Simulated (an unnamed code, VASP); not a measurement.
# FeI2 in two plane-wave programs, part 2 of 2

One calculation is typed for both programs; each brings its own data sets. How far apart do they land? The cell is taken from a series of runs on this material, whose earlier steps may have relaxed, scaled, displaced or heated it; both programs get it as it stands.

VASP 6.6.1 and the unnamed code.

So far: The structure; the unnamed code: single point, HSE06.

## 3. VASP: single point, HSE06

Level of this step: HSE06, spin-polarised from a ferromagnetic start; plane waves and PAW (Fe, I) (VASP).

The same cell, functional, mesh and smearing now go to VASP, with its own data sets.

Lines of VASP's logs that name or quote its potential files are left out.

The run reads the wave functions of an earlier VASP run, which isn't shown here.

Input file INCAR:

```
SYSTEM = FeI2
PREC = Accurate
ENCUT = 400
EDIFF = 1E-06
NELM = 100
ISMEAR = -1
SIGMA = 0.05
LREAL = .FALSE.
ALGO = Normal
LHFCALC = .TRUE.
AEXX = 0.25
GGA = PE
HFSCREEN = 0.208
LASPH = .TRUE.
NBANDS = 36
ISPIN = 2
MAGMOM = 3.67 3.67 0.09 0.09 0.09 0.09
LMAXMIX = 4
PRECFOCK = Fast
LORBIT = 11
LWAVE = .FALSE.
LCHARG = .FALSE.
KPAR = 8
NCORE = 2
ISIF = 2
```

Input file POSCAR:

```
FeI2
1.0
   -4.0400000000      0.0000000000      0.0000000000
    0.0000000000      6.9974852620      0.0000000000
    2.0200000000     -3.4987426310     -6.7500000000
Fe I
2 4
Direct
    0.0000000000      0.0000000000      0.0000000000
    0.5000000000      0.5000000000      0.0000000000
    0.8750000000      0.2083333340      0.7500000000
    0.3750000000      0.7083333330      0.7500000000
    0.1250000000      0.7916666660      0.2500000000
    0.6250000000      0.2916666670      0.2500000000
```

Input file KPOINTS:

```
Automatic mesh
0
Gamma
5 3 5
0 0 0
```

The projector-augmented-wave data sets are Fe and I (PBE family, release 64).

The run is started by

```sh
> mpirun -np 16 vasp_std
```

Numbers of over 12 decimals in the logs are rounded to 6 here.

The program printed:

```text
[banner, memory and clock lines left out]
running   16 mpi-ranks, on    1 nodes
 distrk:  each k-point on    2 cores,    8 groups
 distr:  one band on    2 cores,    1 groups

 POSCAR found type information on POSCAR FeI
 POSCAR found :  2 types and       6 ions
 LDA part: xc-table for (Slater+PW92), standard interpolation
|                                                                             |
|           W    W    AA    RRRRR   N    N  II  N    N   GGGG   !!!           |
|           W    W   A  A   R    R  NN   N  II  NN   N  G    G  !!!           |
|           W    W  A    A  R    R  N N  N  II  N N  N  G       !!!           |
|           W WW W  AAAAAA  RRRRR   N  N N  II  N  N N  G  GGG   !            |
|           WW  WW  A    A  R   R   N   NN  II  N   NN  G    G                |
|           W    W  A    A  R    R  N    N  II  N    N   GGGG   !!!           |
|                                                                             |
|     Your reciprocal lattice and k-lattice belong to different lattice       |
|     classes:                                                                |
|                                                                             |
|        The reciprocal lattice is face-centered orthorhombic,                |
|        whereas your k-lattice is base-centered monoclinic.                  |
|                                                                             |
|     Results are often still useful ...                                      |
|                                                                             |

 found WAVECAR, reading the header
 POSCAR, INCAR and KPOINTS ok, starting setup
 FFT: planning ... GRIDC
 FFT: planning ... GRID_SOFT
 FFT: planning ... GRID
 reading WAVECAR
 the WAVECAR file was read successfully
 initial charge from wavefunction
 entering main loop
       N       E                     dE             d eps       ncg     rms          rms(c)
DAV:   1    -0.338023410242E+02   -0.33802E+02   -0.45617E+00  4900   0.239E+01    0.774E+00
DAV:   2    -0.350381636676E+02   -0.12358E+01   -0.18017E+00  5008   0.141E+01    0.698E+00
DAV:   3    -0.350197053111E+02    0.18458E-01   -0.27123E-01  4304   0.295E+00    0.453E+00
DAV:   4    -0.349937170363E+02    0.25988E-01   -0.35356E-02  4528   0.213E+00    0.275E+00
DAV:   5    -0.349863558526E+02    0.73612E-02   -0.18234E-02  4804   0.121E+00    0.162E+00
DAV:   6    -0.349848821400E+02    0.14737E-02   -0.99238E-03  5188   0.776E-01    0.954E-01
DAV:   7    -0.349852220637E+02   -0.33992E-03   -0.68169E-03  5416   0.579E-01    0.582E-01
DAV:   8    -0.349857707767E+02   -0.54871E-03   -0.46800E-03  5320   0.474E-01    0.364E-01
DAV:   9    -0.349862423116E+02   -0.47153E-03   -0.32266E-03  5392   0.404E-01    0.249E-01
DAV:  10    -0.349865461545E+02   -0.30384E-03   -0.22209E-03  5356   0.333E-01    0.179E-01
DAV:  11    -0.349867296051E+02   -0.18345E-03   -0.14604E-03  5300   0.281E-01    0.139E-01
DAV:  12    -0.349868284893E+02   -0.98884E-04   -0.95692E-04  5280   0.230E-01    0.111E-01
DAV:  13    -0.349868779869E+02   -0.49498E-04   -0.60152E-04  5300   0.189E-01    0.892E-02
DAV:  14    -0.349868993233E+02   -0.21336E-04   -0.37523E-04  5284   0.151E-01    0.716E-02
DAV:  15    -0.349869062809E+02   -0.69576E-05   -0.22546E-04  5332   0.120E-01    0.573E-02
DAV:  16    -0.349869065718E+02   -0.29094E-06   -0.13419E-04  5260   0.941E-02    0.454E-02
DAV:  17    -0.349869043609E+02    0.22110E-05   -0.76883E-05  5136   0.732E-02    0.356E-02
DAV:  18    -0.349869016202E+02    0.27407E-05   -0.43637E-05  4948   0.559E-02    0.277E-02
DAV:  19    -0.349868991772E+02    0.24429E-05   -0.23717E-05  4424   0.424E-02    0.213E-02
DAV:  20    -0.349868972634E+02    0.19139E-05   -0.12651E-05  3768   0.313E-02    0.162E-02
DAV:  21    -0.349868959093E+02    0.13540E-05   -0.66031E-06  2696   0.226E-02    0.122E-02
DAV:  22    -0.349868950077E+02    0.90165E-06   -0.34452E-06  2476   0.157E-02
   1 F= -.34986895E+02 E0= -.34986895E+02  d E =-.540456E-10  mag=     8.0000
```

Parts of OUTCAR (step 3):

```text
ion  position               nearest neighbor table
   1  0.000  0.000  0.000-   6 2.88   4 2.88   6 2.88   4 2.88   3 2.88   5 2.88
   2  0.500  0.500  0.000-   4 2.88   6 2.88   5 2.88   5 2.88   3 2.88   3 2.88
   3  0.875  0.208  0.750-   2 2.88   2 2.88   1 2.88
   4  0.375  0.708  0.750-   2 2.88   1 2.88   1 2.88
   5  0.125  0.792  0.250-   2 2.88   2 2.88   1 2.88
   6  0.625  0.292  0.250-   2 2.88   1 2.88   1 2.88

  LATTYP: Found a body centered orthorhombic cell.
 ALAT       =     4.0400000000
 B/A-ratio  =     1.7320508074
 C/A-ratio  =     3.3415841584

 Subroutine GETGRP returns: Found  4 space group operations
 (whereof  4 operations were pure point group operations)

The static configuration has the point symmetry C_2h.

 Found     24 irreducible k-points:

   k-points           NKPTS =     24   k-points in BZ     NKDIM =     75   number of bands    NBANDS=     36

   dimension x,y,z NGX =    28 NGY =   48 NGZ =   54
   dimension x,y,z NGXF=    56 NGYF=   96 NGZF=  108

   ENCUT  =  400.0 eV  29.40 Ry    5.42 a.u.   6.59 11.41 12.83*2*pi/ulx,y,z

   NELECT =      44.0000    total number of electrons

 k-points in reciprocal lattice and weights: Automatic mesh
   0.00000000  0.00000000  0.00000000       0.013
   0.20000000  0.00000000  0.00000000       0.053
   0.40000000  0.00000000  0.00000000       0.053
   0.00000000  0.33333333  0.00000000       0.027
   0.20000000  0.33333333  0.00000000       0.053
   0.40000000  0.33333333  0.00000000       0.053
  -0.40000000  0.33333333 -0.00000000       0.053
  -0.20000000  0.33333333  0.00000000       0.053
   0.00000000  0.00000000  0.20000000       0.027
[...]
0.20000000  0.33333333  0.40000000       0.053
   0.00000000 -0.33333333  0.40000000       0.027

  exchange ACFDT corr.  =         0.00000000  see jH, gK, PRB 81, 115126

 average (electrostatic) potential at core
       1 -40.8734       2 -40.8734       3 -88.2553       4 -88.2553       5 -88.2553
       6 -88.2553

 E-fermi :   3.8431

 spin component 1
 k-point     1 :       0.0000    0.0000    0.0000
  band No.  band energies     occupation
    ...
     22       2.2502      1.00000
     23       2.3101      1.00000
     24       2.3520      1.00000
     25       2.5823      1.00000
     26       2.6391      1.00000
     27       6.5286      0.00000
     28       7.0254      0.00000
     29       8.1902      0.00000
     30       8.3456      0.00000
     31       9.1783      0.00000
    ...

 k-point     2 :       0.2000    0.0000    0.0000
  band No.  band energies     occupation
    ...
     22       1.9246      1.00000
     23       2.0597      1.00000
     24       2.2694      1.00000
     25       2.4134      1.00000
     26       2.4826      1.00000
     27       7.4447      0.00000
     28       8.0934      0.00000
     29       9.0315      0.00000
     30       9.4313      0.00000
     31       9.5299      0.00000
    ...

 k-point     3 :       0.4000    0.0000    0.0000
  band No.  band energies     occupation
    ...
     22       1.1396      1.00000
     23       1.6263      1.00000
     24       1.7518      1.00000
     25       2.0523      1.00000
     26       2.3131      1.00000
     27       7.4930      0.00000
     28       7.7206      0.00000
     29       9.3098      0.00000
     30       9.3276      0.00000
     31       9.8325      0.00000
    ...

 k-point     4 :       0.0000    0.3333    0.0000
  band No.  band energies     occupation
    ...
     22       1.7759      1.00000
     23       2.2111      1.00000
     24       2.3615      1.00000
     25       2.3999      1.00000
     26       2.6956      1.00000
     27       7.2503      0.00000
     28       8.1692      0.00000
     29       8.6013      0.00000
     30       8.8451      0.00000
     31       9.6571      0.00000
    ...

 k-point     5 :       0.2000    0.3333    0.0000
  band No.  band energies     occupation
    ...
     22       1.5323      1.00000
     23       1.6435      1.00000
     24       1.7326      1.00000
     25       2.3379      1.00000
     26       2.4143      1.00000
     27       7.6180      0.00000
     28       7.6556      0.00000
     29       9.2045      0.00000
     30       9.5438      0.00000
     31      10.4216      0.00000
    ...

 k-point     6 :       0.4000    0.3333    0.0000
  band No.  band energies     occupation
    ...
     22       1.2173      1.00000
     23       1.5628      1.00000
     24       1.6435      1.00000
     25       2.0875      1.00000
     26       2.2159      1.00000
     27       6.6964      0.00000
     28       7.0207      0.00000
     29       8.8980      0.00000
     30       9.3808      0.00000
     31       9.7598      0.00000
    ...

  Total       -0.3190979      0.4678257     -0.9741672      0.0000000      0.1312010      0.0000000
  in kB       -2.6792139      3.9279644     -8.1793158      0.0000000      1.1015916      0.0000000
  external PRESSURE =      -2.3101884 kB  Pullay stress =       0.0000000 kB

  energy-cutoff  :      400.00
  volume of cell :      190.82
      direct lattice vectors                 reciprocal lattice vectors
    -4.040000000  0.000000000  0.000000000    -0.247524752  0.000000000 -0.074074074
     0.000000000  6.997485262  0.000000000     0.000000000  0.142908482 -0.074074074
     2.020000000 -3.498742631 -6.750000000     0.000000000  0.000000000 -0.148148148

 POSITION                                       TOTAL-FORCE (eV/Angst)
 -----------------------------------------------------------------------------------
      0.00000      0.00000      0.00000         0.000000     -0.000000     -0.000000
     -2.02000      3.49874      0.00000        -0.000000     -0.000000     -0.000000
     -2.02000     -1.16625     -5.06250         0.000000      0.012979     -0.480396
      0.00000      2.33250     -5.06250         0.000000      0.012979     -0.480396
      0.00000      4.66499     -1.68750        -0.000000     -0.012979      0.480396
     -2.02000      1.16625     -1.68750        -0.000000     -0.012979      0.480396
 -----------------------------------------------------------------------------------
    total drift:                               -0.000005     -0.000000      0.000001

  FREE ENERGIE OF THE ION-ELECTRON SYSTEM (eV)
  ---------------------------------------------------
  free  energy   TOTEN  =       -34.9868950077 eV

  energy  without entropy=      -34.9868950076  energy(sigma->0) =      -34.98689501

 total charge
# of ion       s       p       d       tot
------------------------------------------
    1        0.273   0.260   5.957   6.489
    2        0.273   0.260   5.957   6.489
    3        1.509   2.872   0.018   4.399
    4        1.509   2.872   0.018   4.399
    5        1.509   2.872   0.018   4.399
    6        1.509   2.872   0.018   4.399
--------------------------------------------------
tot          6.581  12.006  11.988  30.574

 magnetization (x)
# of ion       s       p       d       tot
------------------------------------------
    1        0.025   0.017   3.578   3.620
    2        0.025   0.017   3.578   3.620
    3        0.009   0.085   0.001   0.094
    4        0.009   0.085   0.001   0.094
    5        0.009   0.085   0.001   0.094
    6        0.009   0.085   0.001   0.094
--------------------------------------------------
tot          0.084   0.372   7.158   7.614

[... 6 further parts left out ...]
```

The run ends at a pressure of -0.23 GPa, with forces up to 0.48 eV/Å.

## 4. Comparison

Known differences besides the potentials themselves: exact exchange at q = 0 is treated differently, which shows on coarse meshes; VASP keeps PBE cores, the unnamed code makes them for the functional; the data sets hold 100 valence electrons in the unnamed code (on its default PAW (the set named soft_2) files) and 44 in VASP; the cutoff is 420 eV in the unnamed code and 400 eV in VASP; VASP takes a coarser grid for exact exchange (PRECFOCK = Fast); site moments are counted in spheres of each program's own size. Total energies have different zeros and are not compared.

Both answers:

```tsv
quantity	unnamed code	VASP	difference
gap on the k mesh (eV)	2.263	2.228	+0.035
total moment (μB)	8.00	8.00	0.00
moment on Fe1 (μB)	3.67	3.62	+0.05
moment on Fe2 (μB)	3.67	3.62	+0.05
moment on I3 (μB)	0.09	0.09	0.00
moment on I4 (μB)	0.09	0.09	0.00
moment on I5 (μB)	0.09	0.09	0.00
moment on I6 (μB)	0.09	0.09	0.00
```

A gap on the mesh is an upper bound, since the band edges may lie between its points.

## 5. What came out

| Property | Result |
| --- | --- |
| difference in gap on the k mesh (single point, HSE06) | 0.035 eV |

What this shows: The difference in gap on the k mesh is 0.035 eV (single point, HSE06), within the 0.08 eV picked in this series as the mark of a large difference. The data sets hold unlike numbers of valence electrons (100 in the unnamed code and 44 in VASP), so part of the differences may come from the potentials. Such differences can come from data sets, numerical settings and the points named under the comparisons, not from the functional's error against experiment.

[Lines on the potential files, build, host, timing and source positions are cut from VASP's logs without a mark.]

[Logs are printed without paths, hosts, clocks, repeated set-up lines and the standing remarks that a program may print on its own settings, such as how far it seeks lower states.]

[Hosts, paths, dates, database ids (printed as entryN), source tags and the programs' standing remarks are cut or masked in the printed files.]

[VASP runs that did not converge can be left out without a line of their own.]
